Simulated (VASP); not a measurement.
# Ta3Ru (Cmmm) in VASP: notebook

The runs below take Ta3Ru through single point, with PBEsol.

All numbers are computed with VASP 6.6.1; they aren't measurements. Logs are shortened: lines on timing, memory, paths and dates and some standing lists are left out, and cuts for length are marked.

## 1. The cell of the first run

The structure is orthorhombic, space group Cmmm (No. 65). Conventional cell: a = 3.316 Å, b = 4.653 Å, c = 8.755 Å, α = 90.00°, β = 90.00°, γ = 90.00°. Within 3.5 Å of Ta (site symmetry mm2) lie 4 Ru at 2.65 to 3.11 Å and 10 Ta at 2.84 to 3.32 Å. Ta (site symmetry mmm) has 14 Ta at 2.84 to 3.32 Å within 3.7 Å. Within 3.5 Å of Ru (site symmetry mmm) lie 8 Ta at 2.65 to 3.11 Å and 6 Ru at 2.86 to 3.32 Å.

## 2. Single point, PBEsol (16.89 Å³/atom)

INCAR

```
ALGO = Fast
EDIFF = 1E-6
ENCUT = 520
GGA = PS
ISIF = 2
ISMEAR = -1
LASPH = T
LCHARG = F
LREAL = F
LWAVE = F
NBANDS = 32
NELM = 60
PREC = Accurate
SIGMA = 0.05
```

KPOINTS

```
k-points
0
Gamma
  10 10 3
```

POSCAR

```
Ta3Ru
1.0
    1.6578877162     -2.3265903183      0.0000000000
    1.6578877162      2.3265903183      0.0000000000
    0.0000000000      0.0000000000      8.7550405263
Ta Ru
3 1
Direct
    0.5000000000      0.5000000000      0.2361160000
    0.0000000000      0.0000000000      0.5000000000
    0.5000000000      0.5000000000      0.7638840000
    0.0000000000      0.0000000000      0.0000000000
```

Potentials or basis: VASP PAW PBE potentials, release 64 (Ta_pv, Ru_pv).

Run with:

```bash
$ cat potpaw_PBE.64/Ta_pv/POTCAR potpaw_PBE.64/Ru_pv/POTCAR > POTCAR
$ mpirun -np 1 vasp_std > vasp.out
```

OUTCAR:

```text
EDIFF = 1E-6
   ENCUT = 520
   GGA = PS
   ISIF = 2
   ISMEAR = -1
   LASPH = T
   LREAL = F
   NELM = 60
   PREC = Accurate

 ion  position               nearest neighbor table
   1  0.500  0.500  0.236-   4 2.65   4 2.65   2 2.84   2 2.84   4 3.11   4 3.11   2 3.28   2 3.28

   2  0.000  0.000  0.500-   1 2.84   3 2.84   1 2.84   3 2.84   1 3.28   3 3.28   1 3.28   3 3.28

   3  0.500  0.500  0.764-   4 2.65   4 2.65   2 2.84   2 2.84   4 3.11   4 3.11   2 3.28   2 3.28

   4  0.000  0.000  0.000-   1 2.65   3 2.65   1 2.65   3 2.65   1 3.11   3 3.11   1 3.11   3 3.11

  LATTYP: Found a base centered orthorhombic cell.
 ALAT       =     3.3157754324
 B/A-ratio  =     1.4033461347
 C/A-ratio  =     2.6404202289

  Lattice vectors:

 A1 = (   1.6578877162,  -2.3265903183,   0.0000000000)
 A2 = (   1.6578877162,   2.3265903183,   0.0000000000)
 A3 = (   0.0000000000,   0.0000000000,   8.7550405263)

Analysis of symmetry for initial positions (statically):
=====================================================================
 Subroutine PRICEL returns:
 Original cell was already a primitive cell.

 Routine SETGRP: Setting up the symmetry group for a
 base centered orthorhombic supercell.

 Subroutine GETGRP returns: Found  8 space group operations
 (whereof  8 operations were pure point group operations)
 out of a pool of  8 trial point group operations.

The static configuration has the point symmetry D_2h.

Analysis of symmetry for dynamics (positions and initial velocities):
=====================================================================
 Subroutine PRICEL returns:
 Original cell was already a primitive cell.

 Routine SETGRP: Setting up the symmetry group for a
 base centered orthorhombic supercell.

 Subroutine GETGRP returns: Found  8 space group operations
 (whereof  8 operations were pure point group operations)
 out of a pool of  8 trial point group operations.

The dynamic configuration has the point symmetry D_2h.

 Subroutine INISYM returns: Found  8 space group operations
 (whereof  8 operations are pure point group operations),
 and found     1 'primitive' translations

----------------------------------------------------------------------------------------

                                     Primitive cell

  volume of cell :      67.5403

  direct lattice vectors                    reciprocal lattice vectors
     1.657887716 -2.326590318  0.000000000     0.301588579 -0.214906766  0.000000000
     1.657887716  2.326590318  0.000000000     0.301588579  0.214906766  0.000000000
     0.000000000  0.000000000  8.755040526     0.000000000  0.000000000  0.114219917

  length of vectors
     2.856853897  2.856853897  8.755040526     0.370324977  0.370324977  0.114219917

  position of ions in fractional coordinates (direct lattice)
     0.500000000  0.500000000  0.236116000
     0.000000000  0.000000000  0.500000000
     0.500000000  0.500000000  0.763884000
     0.000000000  0.000000000  0.000000000

  ion indices of the primitive-cell ions
   primitive index   ion index
                 1           1
                 2           2
                 3           3
                 4           4

----------------------------------------------------------------------------------------

 KPOINTS: k-points

Automatic generation of k-mesh.
 Grid dimensions read from file:
 generate k-points for:   10   10    3

 Generating k-lattice:

  Cartesian coordinates                     Fractional coordinates (reciprocal lattice)
     0.030158858 -0.021490677  0.000000000     0.100000000 -0.000000000  0.000000000
     0.030158858  0.021490677  0.000000000    -0.000000000  0.100000000  0.000000000
     0.000000000  0.000000000  0.038073306     0.000000000  0.000000000  0.333333333

  Length of vectors
     0.037032498  0.037032498  0.038073306

  Shift w.r.t. Gamma in fractional coordinates (k-lattice)
     0.000000000  0.000000000  0.000000000

 Subroutine IBZKPT returns following result:
 ===========================================

 Found     62 irreducible k-points:

 Following reciprocal coordinates:
            Coordinates               Weight
  0.000000  0.000000  0.000000      1.000000
  0.100000  0.000000  0.000000      4.000000
  0.200000  0.000000  0.000000      4.000000
  0.300000  0.000000  0.000000      4.000000
  0.400000 -0.000000  0.000000      4.000000
  0.500000  0.000000  0.000000      2.000000
[... 16 lines left out ...]
  0.300000  0.300000  0.000000      2.000000
  0.400000  0.300000  0.000000      4.000000
 [... further k-points ...]
   k-points           NKPTS =     62   k-points in BZ     NKDIM =     62   number of bands    NBANDS=     32
   number of dos      NEDOS =    301   number of ions     NIONS =      4
   total plane-waves  NPLWV =  40320
   dimension x,y,z NGX =    24 NGY =   24 NGZ =   70
   dimension x,y,z NGXF=    48 NGYF=   48 NGZF=  140
   ions per type =               3   1
   NGX,Y,Z   is equivalent  to a cutoff of  13.97, 13.97, 13.29 a.u.
   NGXF,Y,Z  is equivalent  to a cutoff of  27.93, 27.93, 26.58 a.u.
 SYSTEM =  unknown system
   PREC   = accura    normal or accurate (medium, high low for compatibility)
   ISTART =      0    job   : 0-new  1-cont  2-samecut
   ICHARG =      2    charge: 1-file 2-atom 10-const
   ISPIN  =      1    spin polarized calculation?
   LNONCOLLINEAR =      F non collinear calculations
   LSORBIT =      F    spin-orbit coupling
   LASPH  =      T    aspherical Exc in radial PAW
   ENCUT  =  520.0 eV  38.22 Ry    6.18 a.u.   5.31  5.31 16.28*2*pi/ulx,y,z
   NELM   =     60;   NELMIN=  2; NELMDL= -5     # of ELM steps
   EDIFF  = 0.1E-05   stopping-criterion for ELM
   LREAL  =      F    real-space projection
   EDIFFG = 0.1E-04   stopping-criterion for IOM
   NSW    =      0    number of steps for IOM
   IBRION =     -1    ionic relax: 0-MD 1-quasi-New 2-CG
   NFREE  =      0    steps in history (QN), initial steepest desc. (CG)
   ISIF   =      2    stress and relaxation
   ISYM   =      2    0-nonsym 1-usesym 2-fastsym
   POTIM  = 0.5000    time-step for ionic-motion
   TEBEG  =    0.0;   TEEND  =   0.0 temperature during run
   PSTRESS=    0.0 pullay stress
   NELECT =      47.0000    total number of electrons
   NUPDOWN=      -1.0000    fix difference up-down
   EMIN   =  10.00;   EMAX   =-10.00  energy-range for DOS
   EFERMI =   0.00;   METHOD = LEGACY
   ISMEAR =    -1;   SIGMA  =   0.05  broadening in eV -4-tet -1-fermi 0-gaus
   EFERMI_NEDOS =   21; number of points for ismear=-14 and -15
   IALGO  =     68    algorithm
   IMIX   =      4    mixing-type and parameters
     AMIX     =   0.40;   BMIX     =  1.00
     AMIX_MAG =   1.60;   BMIX_MAG =  1.00
  volume/ion in A,a.u.               =      16.89       113.95
  Fermi-wavevector in a.u.,A,eV,Ry     =   1.450729  2.741481 28.635033  2.104616
  Thomas-Fermi vector in A             =   2.568308
   LORBIT       =      0    0 simple, 1 ext, 2 COOP (PROOUT), +10 PAW based schemes
   GGA     = PS    functional components
   LHFCALC =     F    Hartree Fock is set to
   AEXX    =    0.0000 exact exchange contribution
   IVDW    =     0    specifies the selected vdW correction
   LEPSILON=     F    determine dielectric tensor
   LRPA    =     F    only Hartree local field effects (RPA)
 non-spin polarized calculation
 RMM-DIIS sequential band-by-band and
  energy-cutoff  :      520.00
  volume of cell :       67.54
 maximum number of plane-waves:      1842
 NGX is ok and might be reduce to    24
   NGX = 11   NGY = 11   NGZ = 33

 number of electron      46.9999995 magnetization

 Free energy of the ion-electron system (eV)
  ---------------------------------------------------
  ext. energy  EPLUGINS =         0.00000000
  ---------------------------------------------------
  free energy    TOTEN  =       -48.19376584 eV

  energy without entropy =      -48.15665347  energy(sigma->0) =      -48.17520965

 E-fermi :   7.0041     XC(G=0): -13.0457

 val. band max:        6.9939484742   @ k =   0.2000   0.0000   0.0000
 cond. band min:       7.0162210094   @ k =  -0.3000   0.1000   0.3333
 fundamental gap:      0.0222725353
 Fermi energy:         7.0040877068

 k-point     1 :       0.0000    0.0000    0.0000
  band No.  band energies     occupation
      1     -35.7932      2.00000
      2     -35.5843      2.00000
      3     -35.3866      2.00000
      4     -27.3385      2.00000
      5     -27.0818      2.00000
      6     -26.6855      2.00000
[... 24 lines left out ...]
     31      10.6408      0.00000
     32      10.7468      0.00000

 k-point     2 :       0.1000    0.0000    0.0000
  band No.  band energies     occupation
      1     -35.7895      2.00000
      2     -35.6001      2.00000
      3     -35.4033      2.00000
      4     -27.3182      2.00000
      5     -27.0834      2.00000
      6     -26.7262      2.00000
[... 24 lines left out ...]
     31      10.3281      0.00000
     32      10.7059      0.00000

 k-point     3 :       0.2000    0.0000    0.0000
  band No.  band energies     occupation
      1     -35.7798      2.00000
      2     -35.6522      2.00000
      3     -35.4359      2.00000
      4     -27.2704      2.00000
      5     -27.1028      2.00000
      6     -26.8876      2.00000
[... 24 lines left out ...]
     31      10.6434      0.00000
     32      10.6942      0.00000

 k-point     4 :       0.3000    0.0000    0.0000
  band No.  band energies     occupation
      1     -35.7679      2.00000
      2     -35.7320      2.00000
      3     -35.4596      2.00000
      4     -27.2825      2.00000
      5     -27.1884      2.00000
      6     -27.1137      2.00000
[... 654 lines left out ...]
     31       9.4581      0.00000
     32       9.8617      0.00000

 k-point    23 :       0.3000    0.3000    0.0000
  band No.  band energies     occupation
      1     -35.7542      2.00000
      2     -35.7440      2.00000
      3     -35.6315      2.00000
      4     -27.2211      2.00000
      5     -27.1719      2.00000
      6     -27.1328      2.00000
[... 24 lines left out ...]
     31      11.3416      0.00000
     32      11.3997      0.00000

 k-point    24 :       0.4000    0.3000    0.0000
  band No.  band energies     occupation
      1     -35.7733      2.00000
      2     -35.7364      2.00000
      3     -35.6634      2.00000
      4     -27.3229      2.00000
      5     -27.3135      2.00000
      6     -27.1796      2.00000
[... 24 lines left out ...]
     31      11.5978      0.00000
     32      11.6743      0.00000

 [... further k-points ...]

------------------------ aborting loop because EDIFF is reached ----------------------------------------

  FORCE on cell =-STRESS in cart. coord.  units (eV):
  Direction    XX          YY          ZZ          XY          YZ          ZX
  --------------------------------------------------------------------------------------
  -------------------------------------------------------------------------------------
  Total       -1.9691903     -1.3970534     -1.6554354      0.0000000      0.0000000      0.0000000
  in kB      -46.7127130    -33.1406019    -39.2698857      0.0000000      0.0000000      0.0000000
  external PRESSURE =     -39.7077336 kB  Pullay stress =       0.0000000 kB

 VOLUME and BASIS-vectors are now :
 -----------------------------------------------------------------------------
  energy-cutoff  :      520.00
  volume of cell :       67.54
      direct lattice vectors                 reciprocal lattice vectors
     1.657887716 -2.326590318  0.000000000     0.301588579 -0.214906766  0.000000000
     1.657887716  2.326590318  0.000000000     0.301588579  0.214906766  0.000000000
     0.000000000  0.000000000  8.755040526     0.000000000  0.000000000  0.114219917

 POSITION                                       TOTAL-FORCE (eV/Angst)
 -----------------------------------------------------------------------------------
      1.65789      0.00000      2.06721        -0.000000     -0.000000     -0.054690
      0.00000      0.00000      4.37752         0.000000     -0.000000      0.000000
      1.65789      0.00000      6.68784         0.000000     -0.000000      0.054690
      0.00000      0.00000      0.00000         0.000000      0.000000      0.000000
 -----------------------------------------------------------------------------------
    total drift:                                0.000000     -0.000000      0.000000

  FREE ENERGIE OF THE ION-ELECTRON SYSTEM (eV)
  ---------------------------------------------------
  free  energy   TOTEN  =       -48.1937658355 eV

  energy  without entropy=      -48.1566534705  energy(sigma->0) =      -48.17520965
```

It took 2.6 min on 1 thread of Intel Xeon Platinum 8488C (Sapphire Rapids), shared host; peak memory 0.27 GiB.

What came out:

```
Free energy            : -48.1938 eV
Pressure               : -4.0 GPa
Largest force          : 0.055 eV/Å
Band gap on the k mesh : zero (an odd number of electrons rules out a gap without spin polarisation)
```

Forces in eV/Å, atoms in the order of the input:
```
Ta   0.000  0.000 -0.055
Ta   0.000  0.000  0.000
Ta   0.000  0.000  0.055
Ru   0.000  0.000  0.000
```

Caveat: the cell stands under tension; the PAW data sets were made with another functional, which shifts forces and pressure a little; spin-orbit coupling is left out, which moves the levels of the heavy elements.

## 3. Single point, PBEsol (17.23 Å³/atom)

This run uses another cell than the first one, of 17.23 Å³/atom.

INCAR

```
SYSTEM = Ta3Ru
PREC = Accurate ; ENCUT = 520
EDIFF = 1E-7 ; ISMEAR = -1
SIGMA = 0.05 ; LREAL = .False.
LASPH = .True. ; NELM = 100
ALGO = Fast ; ISIF = 2
LWAVE = .False. ; LCHARG = .True.
GGA = PS ; LELF = .True.
LVHAR = .True. ; NBANDS = 32
```

KPOINTS

```
regular mesh
0
Gamma
  10 10 3
  0 0 0
```

POSCAR

```
Ta3Ru
1.0
    1.6690900000     -2.3423110000      0.0000000000
    1.6690900000      2.3423110000      0.0000000000
    0.0000000000      0.0000000000      8.8141980000
Ta Ru
3 1
Direct
    0.5000000000      0.5000000000      0.2361160000
    0.0000000000      0.0000000000      0.5000000000
    0.5000000000      0.5000000000      0.7638840000
    0.0000000000      0.0000000000      0.0000000000
```

Potentials or basis: VASP PAW PBE potentials, release 64 (Ta_pv, Ru_pv).

Run with:

```bash
$ cat potpaw_PBE.64/Ta_pv/POTCAR potpaw_PBE.64/Ru_pv/POTCAR > POTCAR
$ mpirun -np 1 vasp_std > vasp.out
```

OUTCAR:

```text
SYSTEM = Ta3Ru
   PREC = Accurate
   ENCUT = 520
   EDIFF = 1E-7
   ISMEAR = -1
   LREAL = .False.
   LASPH = .True.
   NELM = 100
   ISIF = 2
   GGA = PS

 ion  position               nearest neighbor table
   1  0.500  0.500  0.236-   4 2.67   4 2.67   2 2.86   2 2.86   4 3.13   4 3.13   2 3.30   2 3.30

   2  0.000  0.000  0.500-   1 2.86   3 2.86   1 2.86   3 2.86   1 3.30   3 3.30   1 3.30   3 3.30

   3  0.500  0.500  0.764-   4 2.67   4 2.67   2 2.86   2 2.86   4 3.13   4 3.13   2 3.30   2 3.30
[... 1045 lines left out ...]
  Direction    XX          YY          ZZ          XY          YZ          ZX
  --------------------------------------------------------------------------------------
  -------------------------------------------------------------------------------------
  Total       -3.8258847     -3.2009671     -3.6563548     -0.0000000      0.0000000      0.0000000
  in kB      -88.9416853    -74.4140052    -85.0005625     -0.0000000      0.0000000      0.0000000
  external PRESSURE =     -82.7854177 kB  Pullay stress =       0.0000000 kB

 VOLUME and BASIS-vectors are now :
 -----------------------------------------------------------------------------
  energy-cutoff  :      520.00
  volume of cell :       68.92
      direct lattice vectors                 reciprocal lattice vectors
     1.669090000 -2.342311000  0.000000000     0.299564433 -0.213464395  0.000000000
     1.669090000  2.342311000  0.000000000     0.299564433  0.213464395  0.000000000
     0.000000000  0.000000000  8.814198000     0.000000000  0.000000000  0.113453317

 POSITION                                       TOTAL-FORCE (eV/Angst)
 -----------------------------------------------------------------------------------
      1.66909      0.00000      2.08117         0.000000      0.000000     -0.107024
      0.00000      0.00000      4.40710        -0.000000      0.000000      0.000000
      1.66909      0.00000      6.73302        -0.000000      0.000000      0.107024
      0.00000      0.00000      0.00000        -0.000000      0.000000      0.000000
 -----------------------------------------------------------------------------------
    total drift:                                0.000000     -0.000000      0.000000

  FREE ENERGIE OF THE ION-ELECTRON SYSTEM (eV)
  ---------------------------------------------------
  free  energy   TOTEN  =       -48.1412208126 eV

  energy  without entropy=      -48.1034436542  energy(sigma->0) =      -48.12233223
```

Run time: 3.2 min. Hardware: 1 thread of Intel Xeon Platinum 8488C (Sapphire Rapids), shared host; peak memory 0.27 GiB.

What came out:

| Property | Result |
| --- | --- |
| Free energy | -48.1412 eV |
| Pressure | -8.3 GPa |
| Largest force | 0.107 eV/Å |
| Band gap on the k mesh | zero (an odd number of electrons rules out a gap without spin polarisation) |

Forces in eV/Å, atoms in the order of the input:
```
Ta   0.000  0.000 -0.107
Ta   0.000  0.000  0.000
Ta   0.000  0.000  0.107
Ru   0.000  0.000  0.000
```

Levels at points of the mesh, in eV from the Fermi level:
| k point | band 19 | band 20 | band 21 | band 22 | band 23 | band 24 | band 25 | band 26 | band 27 | band 28 |
| --- | --- | --- | --- | --- | --- | --- | --- | --- | --- | --- |
| (0.00, 0.00, 0.00) | -1.31 | -1.30 | -1.02 | -0.85 | -0.43 | -0.08 | 0.27 | 0.98 | 1.86 | 2.14 |
| (0.50, 0.00, 0.00) | -2.13 | -1.64 | -1.30 | -1.09 | -0.09 | 0.11 | 1.20 | 1.31 | 2.78 | 3.17 |
| (0.50, 0.50, 0.00) | -2.62 | -2.43 | -0.13 | -0.10 | 0.52 | 1.04 | 1.10 | 1.71 | 3.39 | 3.92 |

Caveat: the cell stands under tension; the PAW data sets were made with another functional, which shifts forces and pressure a little; spin-orbit coupling is left out, which moves the levels of the heavy elements.
